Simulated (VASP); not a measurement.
FeNiPt2, 4 atoms in the cell. The structure is tetragonal, space group P4/mmm (No. 123). The conventional cell has a = 3.858 Å, b = 3.858 Å, c = 3.640 Å, α = 90.00°, β = 90.00°, γ = 90.00°. Fe (site symmetry 4/mmm) has 8 Pt at 2.65 Å and 4 Ni at 2.73 Å and 2 Fe at 3.64 Å within 3.7 Å. Within 3.7 Å of Ni (site symmetry 4/mmm) lie 8 Pt at 2.65 Å and 4 Fe at 2.73 Å and 2 Ni at 3.64 Å. Within 3.7 Å of Pt (site symmetry mmm) lie 4 Fe at 2.65 Å and 4 Ni at 2.65 Å and 6 Pt at 2.73 to 3.64 Å. 

* Program: VASP 6.6.1
* Task: single point
* Functional: LDA
* Potentials or basis: VASP PAW LDA potentials, release 64 (Fe, Ni, Pt)
* Cutoff: 520 eV
* k mesh: 8 × 8 × 8
* Occupations: tetrahedron
* Spin: collinear spin, ferromagnetic start
* Starting moments: [3.0, 1.5, 0.6, 0.6] μB
* Dipole correction: no
* Further INCAR settings: ALGO = Normal; EDIFF = 1e-06; NBANDS = 31

Potentials or basis: VASP PAW LDA potentials, release 64 (Fe, Ni, Pt).

Command:

```sh
$ cat potpaw_LDA.64/Fe/POTCAR potpaw_LDA.64/Ni/POTCAR potpaw_LDA.64/Pt/POTCAR > POTCAR
$ mpirun -np 1 vasp_std > vasp.out
```

Hardware: 1 thread of AMD EPYC 9R45 96-Core Processor (Zen 5), with other jobs on the host.

**Question.** How long does it take, and how much memory?

**Answer.** Run time: 2.1 min on 1 thread of AMD EPYC 9R45 96-Core Processor (Zen 5) (shared host), peak memory 0.29 GiB. Counts: scf iterations 18, k points 75.
